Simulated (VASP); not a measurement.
# Sr2SeS (R-3m) in VASP: notebook

Sr2SeS is run at these levels: PBEsol; tasks: single point.

Everything below comes from runs of VASP 6.6.1. Logs are shortened: lines on timing, memory, paths and dates and some standing lists are left out, and cuts for length are marked.

## (1) The cell of the first run

Symmetry: R-3m, No. 166, trigonal system. The conventional cell has a = 4.356 Å, b = 4.356 Å, c = 23.076 Å, α = 90.00°, β = 90.00°, γ = 120.00°. Within 4.1 Å of Sr (site symmetry 3m) lie 3 S at 3.13 Å and 3 Se at 3.21 Å. Se (site symmetry -3m) has 6 Sr at 3.21 Å and 6 Se at 4.36 Å within 4.4 Å. Within 4.1 Å of S (site symmetry -3m) lie 6 Sr at 3.13 Å.

## (2) Single point, PBEsol (strain +0.000 along x and y, +0.080 along z)

Contents of INCAR:

```
PREC = Accurate ; ENCUT = 520
EDIFF = 1E-7 ; ISMEAR = 0
SIGMA = 0.05 ; LREAL = F
LASPH = T ; NELM = 80
ALGO = Normal ; ISIF = 2
LWAVE = F ; LCHARG = T
GGA = PS ; LELF = T
LVHAR = T ; NBANDS = 24
```

Contents of KPOINTS:

```
regular mesh
0
Gamma
  9 9 9
```

Contents of POSCAR:

```
Sr2SeS
1.0
    2.1781528691      1.2575571453      7.6919462744
   -2.1781528691      1.2575571453      7.6919462744
    0.0000000000     -2.5151142906      7.6919462744
Sr Se S
2 1 1
Direct
    0.2471840700      0.2471840700      0.2471840700
    0.7528159300      0.7528159300      0.7528159300
    0.0000000000      0.0000000000      0.0000000000
    0.5000000000      0.5000000000      0.5000000000
```

Potentials or basis: VASP PAW PBE potentials, release 64 (Sr_sv, Se, S).

The run is started by

```console
> cat potpaw_PBE.64/Sr_sv/POTCAR potpaw_PBE.64/Se/POTCAR potpaw_PBE.64/S/POTCAR > POTCAR
> mpirun -np 1 vasp_std > vasp.out
```

OUTCAR:

```text
PREC = Accurate
   ENCUT = 520
   EDIFF = 1E-7
   ISMEAR = 0
   LREAL = F
   LASPH = T
   NELM = 80
   ISIF = 2
   GGA = PS

 ion  position               nearest neighbor table
   1  0.247  0.247  0.247-   4 3.13   4 3.13   4 3.13   3 3.21   3 3.21   3 3.21   2 4.49   2 4.49
                             2 4.49   2 4.70   2 4.70   2 4.70
   2  0.753  0.753  0.753-   4 3.13   4 3.13   4 3.13   3 3.21   3 3.21   3 3.21   1 4.49   1 4.49
                             1 4.49   1 4.70   1 4.70   1 4.70
   3  0.000  0.000  0.000-   2 3.21   1 3.21   2 3.21   2 3.21   1 3.21   1 3.21
   4  0.500  0.500  0.500-   1 3.13   2 3.13   1 3.13   1 3.13   2 3.13   2 3.13

  LATTYP: Found a trigonal (rhomboedric) cell.
 ALAT       =     8.0927027243
 COS(alpha) =     0.8551162981

  Lattice vectors:

 A1 = (   2.1781528691,   1.2575571453,   7.6919462744)
 A2 = (  -2.1781528691,   1.2575571453,   7.6919462744)
 A3 = (   0.0000000000,  -2.5151142906,   7.6919462744)

Analysis of symmetry for initial positions (statically):
=====================================================================
 Subroutine PRICEL returns:
 Original cell was already a primitive cell.

 Routine SETGRP: Setting up the symmetry group for a
 trigonal (rhombohedral) supercell.

 Subroutine GETGRP returns: Found 12 space group operations
 (whereof 12 operations were pure point group operations)
 out of a pool of 12 trial point group operations.

The static configuration has the point symmetry D_3d.

Analysis of symmetry for dynamics (positions and initial velocities):
=====================================================================
 Subroutine PRICEL returns:
 Original cell was already a primitive cell.

 Routine SETGRP: Setting up the symmetry group for a
 trigonal (rhombohedral) supercell.

 Subroutine GETGRP returns: Found 12 space group operations
 (whereof 12 operations were pure point group operations)
 out of a pool of 12 trial point group operations.

The dynamic configuration has the point symmetry D_3d.

 Subroutine INISYM returns: Found 12 space group operations
 (whereof 12 operations are pure point group operations),
 and found     1 'primitive' translations

----------------------------------------------------------------------------------------

                                     Primitive cell

  volume of cell :     126.4164

  direct lattice vectors                    reciprocal lattice vectors
     2.178152869  1.257557145  7.691946274     0.229552300  0.132532082  0.043335369
    -2.178152869  1.257557145  7.691946274    -0.229552300  0.132532082  0.043335369
     0.000000000 -2.515114291  7.691946274     0.000000000 -0.265064164  0.043335369

  length of vectors
     8.092702724  8.092702724  8.092702724     0.268583256  0.268583256  0.268583256

  position of ions in fractional coordinates (direct lattice)
     0.247184070  0.247184070  0.247184070
     0.752815930  0.752815930  0.752815930
     0.000000000  0.000000000  0.000000000
     0.500000000  0.500000000  0.500000000

  ion indices of the primitive-cell ions
   primitive index   ion index
                 1           1
                 2           2
                 3           3
                 4           4

----------------------------------------------------------------------------------------

 KPOINTS: regular mesh

Automatic generation of k-mesh.
 Grid dimensions read from file:
 generate k-points for:    9    9    9

 Generating k-lattice:

  Cartesian coordinates                     Fractional coordinates (reciprocal lattice)
     0.025505811  0.014725787  0.004815041     0.111111111  0.000000000  0.000000000
    -0.025505811  0.014725787  0.004815041     0.000000000  0.111111111  0.000000000
     0.000000000 -0.029451574  0.004815041     0.000000000  0.000000000  0.111111111

  Length of vectors
     0.029842584  0.029842584  0.029842584

  Shift w.r.t. Gamma in fractional coordinates (k-lattice)
     0.000000000  0.000000000  0.000000000

 Subroutine IBZKPT returns following result:
 ===========================================

 Found     85 irreducible k-points:

 Following reciprocal coordinates:
            Coordinates               Weight
  0.000000  0.000000  0.000000      1.000000
  0.111111 -0.000000  0.000000      6.000000
  0.222222  0.000000  0.000000      6.000000
  0.333333  0.000000  0.000000      6.000000
  0.444444  0.000000  0.000000      6.000000
  0.111111  0.111111  0.000000      6.000000
[... 16 lines left out ...]
 -0.333333  0.333333  0.000000      6.000000
  0.444444  0.444444  0.000000      6.000000
 [... further k-points ...]
   k-points           NKPTS =     85   k-points in BZ     NKDIM =     85   number of bands    NBANDS=     24
   number of dos      NEDOS =    301   number of ions     NIONS =      4
   total plane-waves  NPLWV = 216000
   dimension x,y,z NGX =    60 NGY =   60 NGZ =   60
   dimension x,y,z NGXF=   120 NGYF=  120 NGZF=  120
   ions per type =               2   1   1
   NGX,Y,Z   is equivalent  to a cutoff of  12.33, 12.33, 12.33 a.u.
   NGXF,Y,Z  is equivalent  to a cutoff of  24.65, 24.65, 24.65 a.u.
 SYSTEM =  unknown system
   PREC   = accura    normal or accurate (medium, high low for compatibility)
   ISTART =      0    job   : 0-new  1-cont  2-samecut
   ICHARG =      2    charge: 1-file 2-atom 10-const
   ISPIN  =      1    spin polarized calculation?
   LNONCOLLINEAR =      F non collinear calculations
   LSORBIT =      F    spin-orbit coupling
   LASPH  =      T    aspherical Exc in radial PAW
   ENCUT  =  520.0 eV  38.22 Ry    6.18 a.u.  15.05 15.05 15.05*2*pi/ulx,y,z
   NELM   =     80;   NELMIN=  2; NELMDL= -5     # of ELM steps
   EDIFF  = 0.1E-06   stopping-criterion for ELM
   LREAL  =      F    real-space projection
   EDIFFG = 0.1E-05   stopping-criterion for IOM
   NSW    =      0    number of steps for IOM
   IBRION =     -1    ionic relax: 0-MD 1-quasi-New 2-CG
   NFREE  =      0    steps in history (QN), initial steepest desc. (CG)
   ISIF   =      2    stress and relaxation
   ISYM   =      2    0-nonsym 1-usesym 2-fastsym
   POTIM  = 0.5000    time-step for ionic-motion
   TEBEG  =    0.0;   TEEND  =   0.0 temperature during run
   PSTRESS=    0.0 pullay stress
   NELECT =      32.0000    total number of electrons
   NUPDOWN=      -1.0000    fix difference up-down
   EMIN   =  10.00;   EMAX   =-10.00  energy-range for DOS
   EFERMI =   0.00;   METHOD = LEGACY
   ISMEAR =     0;   SIGMA  =   0.05  broadening in eV -4-tet -1-fermi 0-gaus
   EFERMI_NEDOS =   21; number of points for ismear=-14 and -15
   IALGO  =     38    algorithm
   IMIX   =      4    mixing-type and parameters
     AMIX     =   0.40;   BMIX     =  1.00
     AMIX_MAG =   1.60;   BMIX_MAG =  1.00
  volume/ion in A,a.u.               =      31.60       213.28
  Fermi-wavevector in a.u.,A,eV,Ry     =   1.035596  1.956992 14.591687  1.072459
  Thomas-Fermi vector in A             =   2.169947
   LORBIT       =      0    0 simple, 1 ext, 2 COOP (PROOUT), +10 PAW based schemes
   GGA     = PS    functional components
   LHFCALC =     F    Hartree Fock is set to
   AEXX    =    0.0000 exact exchange contribution
   IVDW    =     0    specifies the selected vdW correction
   LEPSILON=     F    determine dielectric tensor
   LRPA    =     F    only Hartree local field effects (RPA)
 non-spin polarized calculation
 Gauss-broadening in eV      SIGMA  =   0.05
  energy-cutoff  :      520.00
  volume of cell :      126.42
 maximum number of plane-waves:      3421
   NGX = 31   NGY = 31   NGZ = 31

 number of electron      32.0000000 magnetization

 Free energy of the ion-electron system (eV)
  ---------------------------------------------------
  ext. energy  EPLUGINS =         0.00000000
  ---------------------------------------------------
  free energy    TOTEN  =       -20.12173624 eV

  energy without entropy =      -20.12173624  energy(sigma->0) =      -20.12173624

 E-fermi :   1.6187     XC(G=0):  -8.6759

 val. band max:        1.3696676674   @ k =   0.0000   0.0000   0.0000
 cond. band min:       3.5343451419   @ k =  -0.4444  -0.4444   0.1111
 fundamental gap:      2.1646774744
 Fermi energy:         1.6186999839

 k-point     1 :       0.0000    0.0000    0.0000
  band No.  band energies     occupation
      1     -32.8084      2.00000
      2     -32.8019      2.00000
      3     -14.9643      2.00000
      4     -14.7898      2.00000
      5     -14.7898      2.00000
      6     -14.7812      2.00000
[... 16 lines left out ...]
     23       6.1185      0.00000
     24       6.7616      0.00000

 k-point     2 :       0.1111   -0.0000    0.0000
  band No.  band energies     occupation
      1     -32.8072      2.00000
      2     -32.8011      2.00000
      3     -14.9504      2.00000
      4     -14.8084      2.00000
      5     -14.8060      2.00000
      6     -14.7939      2.00000
[... 16 lines left out ...]
     23       6.5478      0.00000
     24       6.6136      0.00000

 k-point     3 :       0.2222    0.0000    0.0000
  band No.  band energies     occupation
      1     -32.8043      2.00000
      2     -32.7993      2.00000
      3     -14.9160      2.00000
      4     -14.8658      2.00000
      5     -14.8534      2.00000
      6     -14.8042      2.00000
[... 16 lines left out ...]
     23       6.7354      0.00000
     24       7.2763      0.00000

 k-point     4 :       0.3333    0.0000    0.0000
  band No.  band energies     occupation
      1     -32.8006      2.00000
      2     -32.7974      2.00000
      3     -14.9314      2.00000
      4     -14.9157      2.00000
      5     -14.8595      2.00000
      6     -14.8158      2.00000
[... 16 lines left out ...]
     23       7.3373      0.00000
     24       7.3753      0.00000

 k-point     5 :       0.4444    0.0000    0.0000
  band No.  band energies     occupation
      1     -32.7979      2.00000
      2     -32.7966      2.00000
      3     -14.9663      2.00000
      4     -14.9534      2.00000
      5     -14.8233      2.00000
      6     -14.8205      2.00000
[... 451 lines left out ...]
 k-point    22 :      -0.4444    0.3333   -0.0000
  band No.  band energies     occupation
      1     -32.7971      2.00000
      2     -32.7958      2.00000
      3     -14.9707      2.00000
      4     -14.9157      2.00000
      5     -14.8821      2.00000
      6     -14.8462      2.00000
[... 16 lines left out ...]
     23       7.6418      0.00000
     24       7.7442      0.00000

 k-point    23 :      -0.3333    0.3333    0.0000
  band No.  band energies     occupation
      1     -32.7960      2.00000
      2     -32.7960      2.00000
      3     -14.9366      2.00000
      4     -14.9286      2.00000
      5     -14.8904      2.00000
      6     -14.8800      2.00000
[... 16 lines left out ...]
     23       7.5503      0.00000
     24       7.7855      0.00000

 k-point    24 :       0.4444    0.4444    0.0000
  band No.  band energies     occupation
      1     -32.7983      2.00000
      2     -32.7961      2.00000
      3     -15.0058      2.00000
      4     -14.9310      2.00000
      5     -14.8348      2.00000
      6     -14.8200      2.00000
[... 16 lines left out ...]
     23       7.6795      0.00000
     24       7.8206      0.00000

 [... further k-points ...]
[... 5 lines left out ...]
  --------------------------------------------------------------------------------------
  -------------------------------------------------------------------------------------
  Total       -2.3968142     -2.3968142     -5.5841601      0.0000000      0.0000000      0.0000000
  in kB      -30.3767548    -30.3767548    -70.7725534      0.0000000      0.0000000      0.0000000
  external PRESSURE =     -43.8420210 kB  Pullay stress =       0.0000000 kB

 VOLUME and BASIS-vectors are now :
 -----------------------------------------------------------------------------
  energy-cutoff  :      520.00
  volume of cell :      126.42
      direct lattice vectors                 reciprocal lattice vectors
     2.178152869  1.257557145  7.691946274     0.229552300  0.132532082  0.043335369
    -2.178152869  1.257557145  7.691946274    -0.229552300  0.132532082  0.043335369
     0.000000000 -2.515114291  7.691946274     0.000000000 -0.265064164  0.043335369

 POSITION                                       TOTAL-FORCE (eV/Angst)
 -----------------------------------------------------------------------------------
      0.00000      0.00000      5.70398         0.000000     -0.000000      0.025595
      0.00000      0.00000     17.37186         0.000000      0.000000     -0.025595
      0.00000      0.00000      0.00000         0.000000      0.000000      0.000000
      0.00000      0.00000     11.53792         0.000000      0.000000      0.000000
 -----------------------------------------------------------------------------------
    total drift:                               -0.000000     -0.000000      0.000000

  FREE ENERGIE OF THE ION-ELECTRON SYSTEM (eV)
  ---------------------------------------------------
  free  energy   TOTEN  =       -20.1217362445 eV

  energy  without entropy=      -20.1217362445  energy(sigma->0) =      -20.12173624
```

Run time: 7.4 min. Hardware: 1 thread of AMD EPYC 9R45 (Zen 5), shared host; peak memory 0.61 GiB.

What came out:

* Free energy: -20.1217 eV
* Pressure: -4.4 GPa
* Largest force: 0.026 eV/Å
* Band gap on the k mesh: 2.16 eV (least direct gap 2.36 eV)

Forces in eV/Å, atoms in the order of the input:
```
Sr   0.000  0.000  0.026
Sr   0.000  0.000 -0.026
Se   0.000  0.000  0.000
S    0.000  0.000  0.000
```

Stress tensor (GPa, compression positive):
```
-3.04  0.00  0.00
 0.00 -3.04  0.00
 0.00  0.00 -7.08
```

Caveat: the cell differs from its parent crystal (strain +0.000 along x and y, +0.080 along z); the cell stands under tension; the PAW data sets were made with another functional, which shifts forces and pressure a little. A k mesh can miss the band edges.

(Part 1 of 2 ends here.)
